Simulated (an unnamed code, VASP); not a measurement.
# Cross-check of NiO between VASP and the unnamed code, part 2 of 3

One calculation is typed for both programs; each brings its own data sets and cutoff. How far apart do they land?

VASP 6.6.1 and the unnamed code.

So far. Step 2 (VASP: single point, PBE, DFT+U): The magnetic state follows from one typed start and may not be the lowest. The gap is read on the k-mesh alone, so it is an upper bound where the band edges lie off the mesh. At this level the cell is under a pressure of 2.7 GPa, so at these settings it is away from equilibrium.

### 3. The unnamed code: single point, PBE, DFT+U

Level of this step: the unnamed code beside VASP: Kohn-Sham DFT, plane waves, PBE, DFT+U (unnamed code).

The unnamed code runs on its default PAW (the set named soft_2) files.

The same cell, functional, mesh and smearing now go to the unnamed code, which takes its cutoff from its data sets.

input.yaml reads:

```yaml
crystal:
  lattice:
    - [0.0, 2.0859016414, 2.0859016414]
    - [2.0859016414, 0.0, 2.0859016414]
    - [4.1718032828, 4.1718032828, 0.0]
  atoms:
    - { symbol: Ni, position: [0.0, 0.0, 0.0], spin: 1.0 }
    - { symbol: Ni, position: [0.0, 0.0, 0.5], spin: -1.0 }
    - { symbol: O, position: [0.5, 0.5, 0.25] }
    - { symbol: O, position: [0.5, 0.5, 0.75] }
hamiltonian:
  xc: pbe
  pseudopotentials: { kind: paw }
  hubbard: { sites: [{ species: Ni, l: d, u_eff: 4.0 }] }
magnetization:
  spin_polarized: true
kpoints:
  mp_grid: { grid: [9, 9, 9] }
scf:
  occupations: { method: fermi_dirac, width: 0.05 }
  n_extra_bands: 8
output:
  forces: true
  stress: true
  eigenvalues: true
```

Launch:

```bash
> dft run input.yaml --threads 2 --pin off --max-ram 4608MiB --backend cpu --events-out ev --progress --plain --runs-dir out
```

Numbers of over 12 decimals in the logs are rounded to 6 here.

The log of the run:

```text
Ni: projections on atomic orbitals take those of the free atom [Ne] 3s2 3p6 3d8 4s2, of charge +0.00 (hamiltonian.pseudopotentials.projection_atoms); the dataset's partial waves leave at most 1.6e-6 of an orbital's norm unspanned inside its sphere
O: projections on atomic orbitals take those of the free atom [He] 2s2 2p4, of charge +0.00 (hamiltonian.pseudopotentials.projection_atoms); the dataset's partial waves leave at most 1.9e-8 of an orbital's norm unspanned inside its sphere
scf.n_extra_bands = 8 over 24 filled bands (N_el = 48.0): the run solves 32 bands
Engine: dft, aarch64-unknown-linux-gnu
Pseudopotentials: kind: paw
Pseudopotential: Ni, paw, valence charge 18, recommended cutoff 420 eV (normal), Ni.paw
Pseudopotential: O, paw, valence charge 6, recommended cutoff 420 eV (normal), O.paw
Functional definition: PBE
  parameter kappa = 0.804
  parameter beta = 0.066725
  exchange = pbe_x(kappa = kappa, mu = beta*pi^2/3)
  correlation = pbe_c(beta = beta)
Crystal: 4 atoms, lattice volume = 36.303 Å³
Basis set: ecut = 420 eV, 683 PW (Γ), exchange–correlation on 40×40×80 points (8 copies of the dense FFT grid, shifted against one another)
Bands: 32, of which v1, the nominal top of the filled ones, is band 24 counted from 1 (23 counted from 0)
Symmetry: 12 space group operations
Space group: R-3m (ITA 166), of the structure as read, at distance tolerance 3.3e-5 Å
Magnetic group: BNS 166.102 (UNI 1332), of the structure as read, at distance tolerance 3.3e-5 Å
k-points: 85 of 729
Non-local potential: Ni, projectors of the file, l = 0: 3, l = 1: 2, l = 2: 3, l = 3: 1
Non-local potential: O, projectors of the file, l = 0: 2, l = 1: 2, l = 2: 1
PAW form: soft (Blöchl's): semilocal exchange-correlation on the pseudo side does not see the compensation charge
PAW one-centre angular grid: Ni, 590 points (default); XC on 64 Gauss nodes
PAW one-centre angular grid: O, 110 points (default); XC on 64 Gauss nodes
Initial density: superposition of atomic densities (chi_scale 0.1, normalization cell, long waves kept (reshape's long-wave potential 0.00 eV rms))
Starting moments: Σ|m| = 2 μB on 2 of 4 sites
Starting magnetic order: antiferromagnet; a translation exchanges its spin sublattices: spin-degenerate at every k-point
Initial wavefunctions: pseudopotential atomic-orbital guess
Functional: x = pbe(κ = 0.804, μ = 0.219515), c = pbe(β = 0.066725)
SCF iter   1: F=—  HF=-12815.643900 eV  |F-HF|=—  |Δ(HF+E_count)|=         —  Δρ=2.57e-1 (↑2.57e-1 ↓2.57e-1)  dr2=6.69e1  dr2_m=2.21e0  M=0.000 μB ∫|m|=0.503 μB  β_m=0.30  ethr=3.10e-3  ⟨swp⟩=5.5  Hψ=9825  notcnv=0  defer=33
preconditioner: auto → Kerker (q_TF=auto, 2.858 Å⁻¹)  [metal: Δε(μ)=0.012 eV  Ē_g=14.510 eV  σ=0.050 eV  W_gap=0.06  n_scr=16 (ndim 8)  ℏωp=34.9 eV  f_vac=0.000  D(μ)=4.42/eV (n_scr^D=60)]
spin=Collinear: Kerker preconditioning applied to the charge; magnetization (m = ρ↑ − ρ↓) channel mixes plain (no charge-response kernel on spin).
SCF iter   2: F=—  HF=-12807.580513 eV  |F-HF|=—  |Δ(HF+E_count)|=    8.06e0  Δρ=7.26e-2 (↑7.26e-2 ↓7.26e-2)  dr2=9.01e-1  dr2_m=8.93e-1  M=0.000 μB ∫|m|=2.174 μB  β_m=1.00  ethr=3.10e-3  ⟨swp⟩=3.9  Hψ=7093  notcnv=0  defer=151
preconditioner: auto → none  [insulator: Δε(μ)=0.236 eV  Ē_g=13.414 eV  σ=0.050 eV  W_gap=0.78  n_scr=16 (ndim 8)  ℏωp=34.9 eV  f_vac=0.000  D(μ)=0.18/eV (n_scr^D=0)  ε∞_Penn≈7.8]
SCF iter   3: F=—  HF=-12807.746123 eV  |F-HF|=—  |Δ(HF+E_count)|=   1.66e-1  Δρ=4.36e-2 (↑4.36e-2 ↓4.36e-2)  dr2=3.51e-1  dr2_m=2.72e-1  M=0.000 μB ∫|m|=2.650 μB  β_m=1.00  ethr=1.88e-3  ⟨swp⟩=3.0  Hψ=6148  notcnv=0  defer=140
SCF iter   4: F=—  HF=-12808.395491 eV  |F-HF|=—  |Δ(HF+E_count)|=   6.49e-1  Δρ=1.86e-2 (↑1.86e-2 ↓1.86e-2)  dr2=1.25e-1  dr2_m=5.79e-2  M=0.000 μB ∫|m|=2.854 μB  β_m=1.00  ethr=7.31e-4  ⟨swp⟩=3.0  Hψ=5704  notcnv=0  defer=141
SCF iter   5: F=—  HF=-12808.976936 eV  |F-HF|=—  |Δ(HF+E_count)|=   5.81e-1  Δρ=2.31e-2 (↑2.31e-2 ↓2.31e-2)  dr2=1.67e-1  dr2_m=1.18e-1  M=0.000 μB ∫|m|=3.143 μB  β_m=1.00  ethr=2.61e-4  ⟨swp⟩=3.4  Hψ=5266  notcnv=0  defer=153
SCF iter   6: F=—  HF=-12809.395940 eV  |F-HF|=—  |Δ(HF+E_count)|=   4.19e-1  Δρ=1.33e-2 (↑1.33e-2 ↓1.33e-2)  dr2=1.26e-1  dr2_m=2.04e-2  M=0.000 μB ∫|m|=3.261 μB  β_m=1.00  ethr=2.61e-4  ⟨swp⟩=2.4  Hψ=3764  notcnv=0  defer=153
SCF iter   7: F=—  HF=-12809.701009 eV  |F-HF|=—  |Δ(HF+E_count)|=   3.05e-1  Δρ=2.77e-3 (↑2.77e-3 ↓2.77e-3)  dr2=1.46e-3  dr2_m=2.12e-3  M=0.000 μB ∫|m|=3.292 μB  β_m=0.30  ethr=2.61e-4  ⟨swp⟩=2.3  Hψ=4461  notcnv=0  defer=214
Mixer restart at iter 7: flushing history
spin-set hold released at iteration 7 (site moments contracting): the magnetisation degrees of freedom join the quasi-Newton model from the next iteration; the mixer history was flushed
SCF iter   8: F=—  HF=-12809.936129 eV  |F-HF|=—  |Δ(HF+E_count)|=   2.35e-1  Δρ=5.65e-3 (↑5.65e-3 ↓5.65e-3)  dr2=4.76e-3  dr2_m=9.42e-3  M=0.000 μB ∫|m|=3.344 μB  β_m=0.58  ethr=3.05e-6  ⟨swp⟩=2.0  Hψ=5228  notcnv=0  defer=215
SCF iter   9: F=—  HF=-12810.237758 eV  |F-HF|=—  |Δ(HF+E_count)|=   3.02e-1  Δρ=6.85e-3 (↑6.85e-3 ↓6.85e-3)  dr2=4.92e-2  dr2_m=7.48e-4  M=0.000 μB ∫|m|=3.436 μB  β_m=0.56  ethr=3.05e-6  ⟨swp⟩=3.0  Hψ=7024  notcnv=0  defer=215
SCF iter  10: F=—  HF=-12810.234292 eV  |F-HF|=—  |Δ(HF+E_count)|=   3.47e-3  Δρ=6.97e-3 (↑6.97e-3 ↓6.97e-3)  dr2=3.31e-2  dr2_m=6.46e-3  M=0.000 μB ∫|m|=3.493 μB  β_m=0.48  ethr=3.05e-6  ⟨swp⟩=2.3  Hψ=5870  notcnv=0  defer=292
SCF iter  11: F=—  HF=-12810.229101 eV  |F-HF|=—  |Δ(HF+E_count)|=   5.19e-3  Δρ=2.71e-3 (↑2.71e-3 ↓2.71e-3)  dr2=4.31e-3  dr2_m=1.30e-3  M=0.000 μB ∫|m|=3.480 μB  β_m=0.45  ethr=3.05e-6  ⟨swp⟩=2.0  Hψ=4843  notcnv=0  defer=292
SCF iter  12: F=—  HF=-12810.228369 eV  |F-HF|=—  |Δ(HF+E_count)|=   7.32e-4  Δρ=7.50e-4 (↑7.50e-4 ↓7.50e-4)  dr2=2.24e-4  dr2_m=1.25e-4  M=0.000 μB ∫|m|=3.475 μB  β_m=0.72  ethr=3.05e-6  ⟨swp⟩=2.0  Hψ=3749  notcnv=0  defer=292
SCF iter  13: F=—  HF=-12810.228349 eV  |F-HF|=—  |Δ(HF+E_count)|=   2.04e-5  Δρ=6.86e-5 (↑6.86e-5 ↓6.86e-5)  dr2=1.10e-6  dr2_m=1.11e-6  M=0.000 μB ∫|m|=3.475 μB  β_m=0.86  ethr=4.67e-7  ⟨swp⟩=2.1  Hψ=3501  notcnv=0  defer=292
SCF iter  14: F=—  HF=-12810.228349 eV  |F-HF|=—  |Δ(HF+E_count)|=   5.41e-7  Δρ=1.52e-5 (↑1.52e-5 ↓1.52e-5)  dr2=4.14e-8  dr2_m=4.24e-8  M=0.000 μB ∫|m|=3.474 μB  β_m=0.93  ethr=2.08e-10  ⟨swp⟩=9.3  Hψ=14174  notcnv=0
SCF iter  15: F=-12810.228349 eV  HF=-12810.228349 eV  |F-HF|=2.87e-9  |Δ(HF+E_count)|=   1.25e-7  Δρ=3.30e-6 (↑3.30e-6 ↓3.30e-6)  dr2=1.10e-9  dr2_m=2.30e-9  M=0.000 μB ∫|m|=3.474 μB  ethr=8.62e-11  ⟨swp⟩=4.8  Hψ=10073  notcnv=0
SCF 1 converged in 15 iterations: F = -12810.228349 eV  dr2 = 1.10e-9
  greatest PAW one-centre occupation: 1.002 electrons in one spin orbital (limit 2), on the Ni atom at site 1 (counted from 0), in its partial waves of l = 1
SCF converged after 15 iterations
Magnetization: 0.0000 μB (24.0000 up, 24.0000 down)
Absolute magnetization: 3.4723 μB (∫|ρ↑−ρ↓|, with the PAW one-centre terms)
Spin contamination: 1.8580 ħ² per cell (⟨S²⟩ above its minimum at these occupations)
Per-site moments (μB) at R_I (Å): [(1.596497, 0.860434), (-1.596497, 0.860434), (-1.7908025379425456e-18, 0.860434), (2.442611696969561e-17, 0.860434)]
Free energy (F): -12810.228349 eV
Harris-Foulkes:  -12810.228349 eV  (|F-HF|=2.87e-9)
Internal energy: -12810.228349 eV  (E = F + TS)
E sigma→0 (E₀):  -12810.228349 eV
Fermi energy:    14.563878 eV
--- Per-component energies (eV) ---
  E_band       = -687.991674
  E_kinetic    = 902.521296
  E_local      = -7974.145975  (includes V_loc(G=0)·N_el)
  E_nonlocal   = 1382.803498
  E_hartree    = 3280.652547
  E_xc         = -312.444527
  E_vxc        = -400.802957  (∫ρ·V_xc dr)
  E_hubbard    = 1.352234  (on-site DFT+U / exact-exchange correction)
  E_vhub       = -30.650846  (the Hubbard potential's part of the band-sum identity)
  E_paw        = -3581.375939  (= ΣΔE_a)
  E_vpaw       = -1129.026793  (= ΣTr[D̂ρ^β])
  E_aug_tail   = 0.006337  (compensation charges beyond the density's cutoff)
  E_ewald      = -6509.597820
  E_smearing   = -0.000000  (= −TS)
  E_closure    = -0.000000  (closes the sum)
  Σ components = -12810.228349   (vs F -12810.228349, Δ=0.00e0)
--- Forces (eV/Å), atoms counted from 1 ---
  atom   1  Ni     0.00000000    -0.00000000     0.00000000
  atom   2  Ni     0.00000000    -0.00000000     0.00000000
  atom   3  O     -0.00000000    -0.00000000     0.00000000
  atom   4  O      0.00000000     0.00000000    -0.00000000
  max |Σ_I F_I| component: 0.00e0 eV/Å
--- Stress (GPa, compression-positive) ---
        8.712654      -0.129806       0.129806
       -0.129806       8.712654       0.129806
        0.129806       0.129806       8.712654
  P = ⅓ Tr σ = 8.7127 GPa (87.127 kbar)
--- Band table (eV; the first three rows and the last of 170) ---
  k-point 0 ↑: bands = [... 20 lower, 11.9754, 11.9805, 12.3419, 12.3419, 16.2399, 16.7863, 16.7863, 20.1784, ... 4 higher]
  k-point 1 ↑: bands = [... 20 lower, 11.8662, 11.8993, 12.5166, 12.5166, 16.4897, 16.7560, 16.7560, 20.1698, ... 4 higher]
  k-point 2 ↑: bands = [... 20 lower, 11.7355, 11.8032, 12.8071, 12.8071, 16.6771, 16.6771, 17.1069, 20.0904, ... 4 higher]
  k-point 84 ↓: bands = [... 20 lower, 11.6781, 11.8059, 12.2444, 12.4482, 16.5198, 16.6812, 23.3682, 23.5972, ... 4 higher]
Occupation matrices written to <dir>
```

Wall time 13 s (2 threads of Arm Neoverse N1, shared host); peak memory 0.48 GiB.

The run ends at a pressure of 8.71 GPa.

### 4. Differences

Known differences besides the PAW data sets themselves: U acts on the PAW sphere in VASP and on atomic orbitals in the unnamed code, so only states and trends compare; the data sets hold 48 valence electrons in the unnamed code (default PAW (the set named soft_2) files) and 32 in VASP; the cutoff is 420 eV in the unnamed code and 520 eV in VASP; site moments are counted in spheres of each program's own size. Total energies have different zeros and are not compared.

The two programs side by side:

| quantity | unnamed code | VASP | difference |
| --- | --- | --- | --- |
| pressure (GPa) | 8.71 | 2.68 | +6.03 |
| gap on the k mesh (eV) | 2.701 | 2.763 | -0.062 |
| moment on Ni1 (μB) | 1.60 | 1.64 | -0.04 |
| moment on Ni2 (μB) | -1.60 | -1.64 | +0.04 |

The unnamed code's pressure holds a Pulay correction of 0.75 GPa; VASP's holds none.

### 5. VASP: band structure, LDA

The same path points are solved in both programs, so levels can be compared one by one.

INCAR reads:

```
SYSTEM = NiO
PREC = Accurate
ENCUT = 520
EDIFF = 1E-06
NELM = 100
ISMEAR = 0
SIGMA = 0.02
LREAL = .FALSE.
ALGO = Normal
GGA = CA
NBANDS = 32
ISPIN = 2
MAGMOM = 1.64 -1.64 0 0
LASPH = .TRUE.
LMAXMIX = 4
LORBIT = 11
LWAVE = .FALSE.
LCHARG = .FALSE.
KPAR = 8
```

POSCAR reads:

```
NiO
1.0
    0.0000000000      2.0859016414      2.0859016414
    2.0859016414      0.0000000000      2.0859016414
    4.1718032828      4.1718032828      0.0000000000
Ni O
2 2
Direct
    0.0000000000      0.0000000000      0.0000000000
    0.0000000000      0.0000000000      0.5000000000
    0.5000000000      0.5000000000      0.2500000000
    0.5000000000      0.5000000000      0.7500000000
```

KPOINTS reads:

```
Automatic mesh
0
Gamma
6 6 6
0 0 0
```

KPOINTS_OPT reads:

```
Line mode
16
Line-mode
Reciprocal
  0.00000000   0.00000000   0.00000000 GAMMA
  0.00000000   0.50000000   0.50000000 L

  0.00000000   0.50000000   0.50000000 L
 -0.37500000   0.31250000   0.12500000 B1

 -0.31250000   0.31250000   0.50000000 B
  0.00000000   0.00000000   0.50000000 Z

  0.00000000   0.00000000   0.50000000 Z
  0.00000000   0.00000000   0.00000000 GAMMA

  0.00000000   0.00000000   0.00000000 GAMMA
 -0.34375000   0.34375000   0.00000000 X

 -0.34375000   0.31250000   0.31250000 Q
 -0.50000000   0.00000000   0.00000000 F

 -0.50000000   0.00000000   0.00000000 F
 -0.46875000   0.00000000   0.18750000 P1

 -0.46875000   0.00000000   0.18750000 P1
  0.00000000   0.00000000   0.50000000 Z

  0.00000000   0.50000000   0.50000000 L
  0.00000000   0.46875000   0.81250000 P
```

PAW data sets: Ni and O (PBE family, release 64).

Launch:

```bash
> mpirun -np 8 vasp_std
```

The log of the run:

```text
[banner, memory and clock lines left out]
running    8 mpi-ranks, on    1 nodes
[...]
[... a notice as in an earlier step ...]

|                                                                             |
|               ----> ADVICE to this user running VASP <----                  |
|                                                                             |
|     You enforced a specific xc type in the INCAR file but a different       |
|     [... a line on the potential file left out ...]
|     I HOPE YOU KNOW WHAT YOU ARE DOING!                                     |
|                                                                             |

 LDA part: xc-table for (Slater(with rela. corr.)+CA(PZ))
 , standard interpolation
 POSCAR, INCAR and KPOINTS ok, starting setup
[...]
entering main loop
       N       E                     dE             d eps       ncg     rms          rms(c)
DAV:   1     0.243983410946E+03    0.24398E+03   -0.13782E+04  4376   0.131E+03
[...]
1 F= -.26962946E+02 E0= -.26962946E+02  d E =-.113584E-23  mag=     0.0000
 Start KPOINTS_OPT (optional k-point list driver)
k-point batch [1-32\144]
       N       E                     dE             ncg
DAV:   1     0.108513316156E+05   -0.22321E+05     4416
DAV:   2     0.318429645625E+04   -0.76670E+04     4288
DAV:   3     0.248279358870E+04   -0.70150E+03     4624
DAV:   4     0.247031495283E+04   -0.12479E+02     4976
DAV:   5     0.247000400761E+04   -0.31095E+00     5240
DAV:   6     0.246998972125E+04   -0.14286E-01     5872
DAV:   7     0.246998955117E+04   -0.17007E-03     5240
DAV:   8     0.246998954924E+04   -0.19386E-05     3416
DAV:   9     0.246998954904E+04   -0.19561E-06     3352
[...]
k-point batch [129-144\144]
       N       E                     dE             ncg
DAV:   1     0.185318180580E+05   -0.15906E+05     2168
DAV:   2     0.146100293975E+05   -0.39218E+04     2136
DAV:   3     0.142376612384E+05   -0.37237E+03     2264
DAV:   4     0.142307267626E+05   -0.69345E+01     2520
DAV:   5     0.142305537564E+05   -0.17301E+00     2648
DAV:   6     0.142305470272E+05   -0.67292E-02     2952
DAV:   7     0.142305469676E+05   -0.59573E-04     2592
DAV:   8     0.142305469659E+05   -0.17214E-05     1752
DAV:   9     0.142305469658E+05   -0.48964E-07     1648
```

OUTCAR, selected parts (step 5):

```text
  Total       -3.8334048     -3.8334048     -3.8334048     -0.0838684      0.0838684      0.0838684
  in kB     -169.1818595   -169.1818595   -169.1818595     -3.7014103      3.7014103      3.7014103
  external PRESSURE =    -169.1818595 kB  Pullay stress =       0.0000000 kB

 POSITION                                       TOTAL-FORCE (eV/Angst)
 -----------------------------------------------------------------------------------
      0.00000      0.00000      0.00000        -0.000000     -0.000000      0.000000
      2.08590      2.08590      0.00000        -0.000000     -0.000000      0.000000
      2.08590      2.08590      2.08590         0.000000      0.000000     -0.000000
      4.17180      4.17180      2.08590        -0.000000     -0.000000     -0.000000
 -----------------------------------------------------------------------------------
    total drift:                                0.000000     -0.000000     -0.000000

  FREE ENERGIE OF THE ION-ELECTRON SYSTEM (eV)
  ---------------------------------------------------
  free  energy   TOTEN  =       -26.9629460391 eV

  energy  without entropy=      -26.9629460391  energy(sigma->0) =      -26.96294604

 magnetization (x)
# of ion       s       p       d       tot
------------------------------------------
    1       -0.010  -0.012   1.155   1.133
    2        0.010   0.012  -1.155  -1.133
    3        0.000   0.000   0.000   0.000
    4        0.000   0.000   0.000   0.000
--------------------------------------------------
tot          0.000   0.000   0.000   0.000

[... 1 part as in an earlier step ...]

[... 2 further parts left out ...]
[key lines of the parts left out:]
E-fermi :   7.3079
```

Direct gaps are counted within one spin. The PAW data sets were made with PBE, though LDA sets exist; this is a small mismatch. At this level the cell is under a tension of 16.9 GPa, so at these settings it is away from equilibrium.

### 6. The unnamed code: band structure, LDA

The same cell, functional (in two slightly different forms), mesh and smearing now go to the unnamed code, which takes its cutoff from its data sets.

input.yaml reads:

```yaml
crystal:
  lattice:
    - [0.0, 2.0859016414, 2.0859016414]
    - [2.0859016414, 0.0, 2.0859016414]
    - [4.1718032828, 4.1718032828, 0.0]
  atoms:
    - { symbol: Ni, position: [0.0, 0.0, 0.0], spin: 1.64 }
    - { symbol: Ni, position: [0.0, 0.0, 0.5], spin: -1.64 }
    - { symbol: O, position: [0.5, 0.5, 0.25] }
    - { symbol: O, position: [0.5, 0.5, 0.75] }
hamiltonian:
  xc: lda
  pseudopotentials: { kind: paw }
magnetization:
  spin_polarized: true
kpoints:
  mp_grid: { grid: [6, 6, 6] }
  band_path:
    path:
      - [0.0, 0.0, 0.0]
      - [0.0, 0.13333, 0.13333]
      - [0.0, 0.3, 0.3]
      - [0.0, 0.46667, 0.46667]
      - [-0.075, 0.4625, 0.425]
      - [-0.2, 0.4, 0.3]
      - [-0.325, 0.3375, 0.175]
      - [-0.27083, 0.27083, 0.5]
      - [-0.16667, 0.16667, 0.5]
      - [-0.0625, 0.0625, 0.5]
      - [0.0, 0.0, 0.46667]
      - [0.0, 0.0, 0.3]
      - [0.0, 0.0, 0.13333]
      - [0.0, 0.0, 0.0]
      - [-0.11458, 0.11458, 0.0]
      - [-0.20625, 0.20625, 0.0]
      - [-0.32083, 0.32083, 0.0]
      - [-0.375, 0.25, 0.25]
      - [-0.42708, 0.14583, 0.14583]
      - [-0.47917, 0.04167, 0.04167]
      - [-0.49583, 0.0, 0.025]
      - [-0.48542, 0.0, 0.0875]
      - [-0.475, 0.0, 0.15]
      - [-0.4375, 0.0, 0.20833]
      - [-0.28125, 0.0, 0.3125]
      - [-0.125, 0.0, 0.41667]
      - [0.0, 0.5, 0.5]
      - [0.0, 0.48958, 0.60417]
      - [0.0, 0.47917, 0.70833]
      - [0.0, 0.46875, 0.8125]
    npoints: 1
scf:
  occupations: { method: gaussian, width: 0.02 }
  n_extra_bands: 11
output:
  forces: true
  stress: true
  eigenvalues: true
```

Launch:

```bash
> dft run input.yaml --threads 2 --pin off --max-ram 4608MiB --backend cpu --events-out ev --progress --plain --runs-dir out
```

The log of the run:

```text
[...]
Crystal: 4 atoms, lattice volume = 36.303 Å³
Basis set: ecut = 420 eV, 683 PW (Γ)
Bands: 35, of which v1, the nominal top of the filled ones, is band 24 counted from 1 (23 counted from 0)
Symmetry: 12 space group operations
[...]
k-points: 32 of 216
[...]
Starting moments: Σ|m| = 3.28 μB on 2 of 4 sites
[...]
k-point 1 ↑: bands = [... 20 lower, 12.5458, 13.0456, 13.0456, 13.3064, 15.2845, 15.2845, 16.1793, 19.5533, ... 7 higher]
  k-point 2 ↑: bands = [... 20 lower, 12.9313, 13.1332, 13.2442, 13.2442, 14.9707, 14.9707, 17.2457, 19.1979, ... 7 higher]
  k-point 31 ↓: bands = [... 20 lower, 13.1521, 13.2716, 13.4779, 13.5421, 14.7483, 14.8902, 22.7794, 22.9274, ... 7 higher]
[key lines of the parts left out:]
SCF converged after 11 iterations
Magnetization: 0.0000 μB (24.0000 up, 24.0000 down)
Free energy (F): -12654.424957 eV
Fermi energy:    13.953062 eV
P = ⅓ Tr σ = -17.0172 GPa (-170.172 kbar)
```

Elapsed: 6 s, on 2 threads; peak memory 0.36 GiB.

### 7. Differences

What differs besides the data sets and the points named for the pairs above, as far as they apply: the two LDA forms differ slightly; the unnamed code makes its cores anew for this functional, VASP keeps those of its PBE data sets. Total energies have different zeros and are not compared.

The two programs side by side:

| quantity | unnamed code | VASP | difference |
| --- | --- | --- | --- |
| pressure (GPa) | -17.02 | -16.92 | -0.10 |
| moment on Ni1 (μB) | 1.19 | 1.13 | +0.05 |
| moment on Ni2 (μB) | -1.19 | -1.13 | -0.05 |

The unnamed code's pressure holds a Pulay correction of 0.94 GPa; VASP's holds none.

### 8. Further runs

An all-electron run, which needs no data sets, serves as referee.

| run | difference in moment on Ni1 (μB) |
| --- | --- |
| as above | 0.053 |
| unnamed code's all-electron LAPW method | 0.072 |

The further unnamed-code run took 44 s on 2 threads of Arm Neoverse N1, shared host.

[end of part 2 of 3]

[Lines on the potential files, build, host, timing and source positions are cut from VASP's logs without a mark.]

[Logs are printed without paths, hosts, clocks, repeated set-up lines and the standing remarks that a program may print on its own settings, such as how far it seeks lower states.]

[Hosts, paths, dates, database ids (printed as entryN), source tags and the programs' standing remarks are cut or masked in the printed files.]
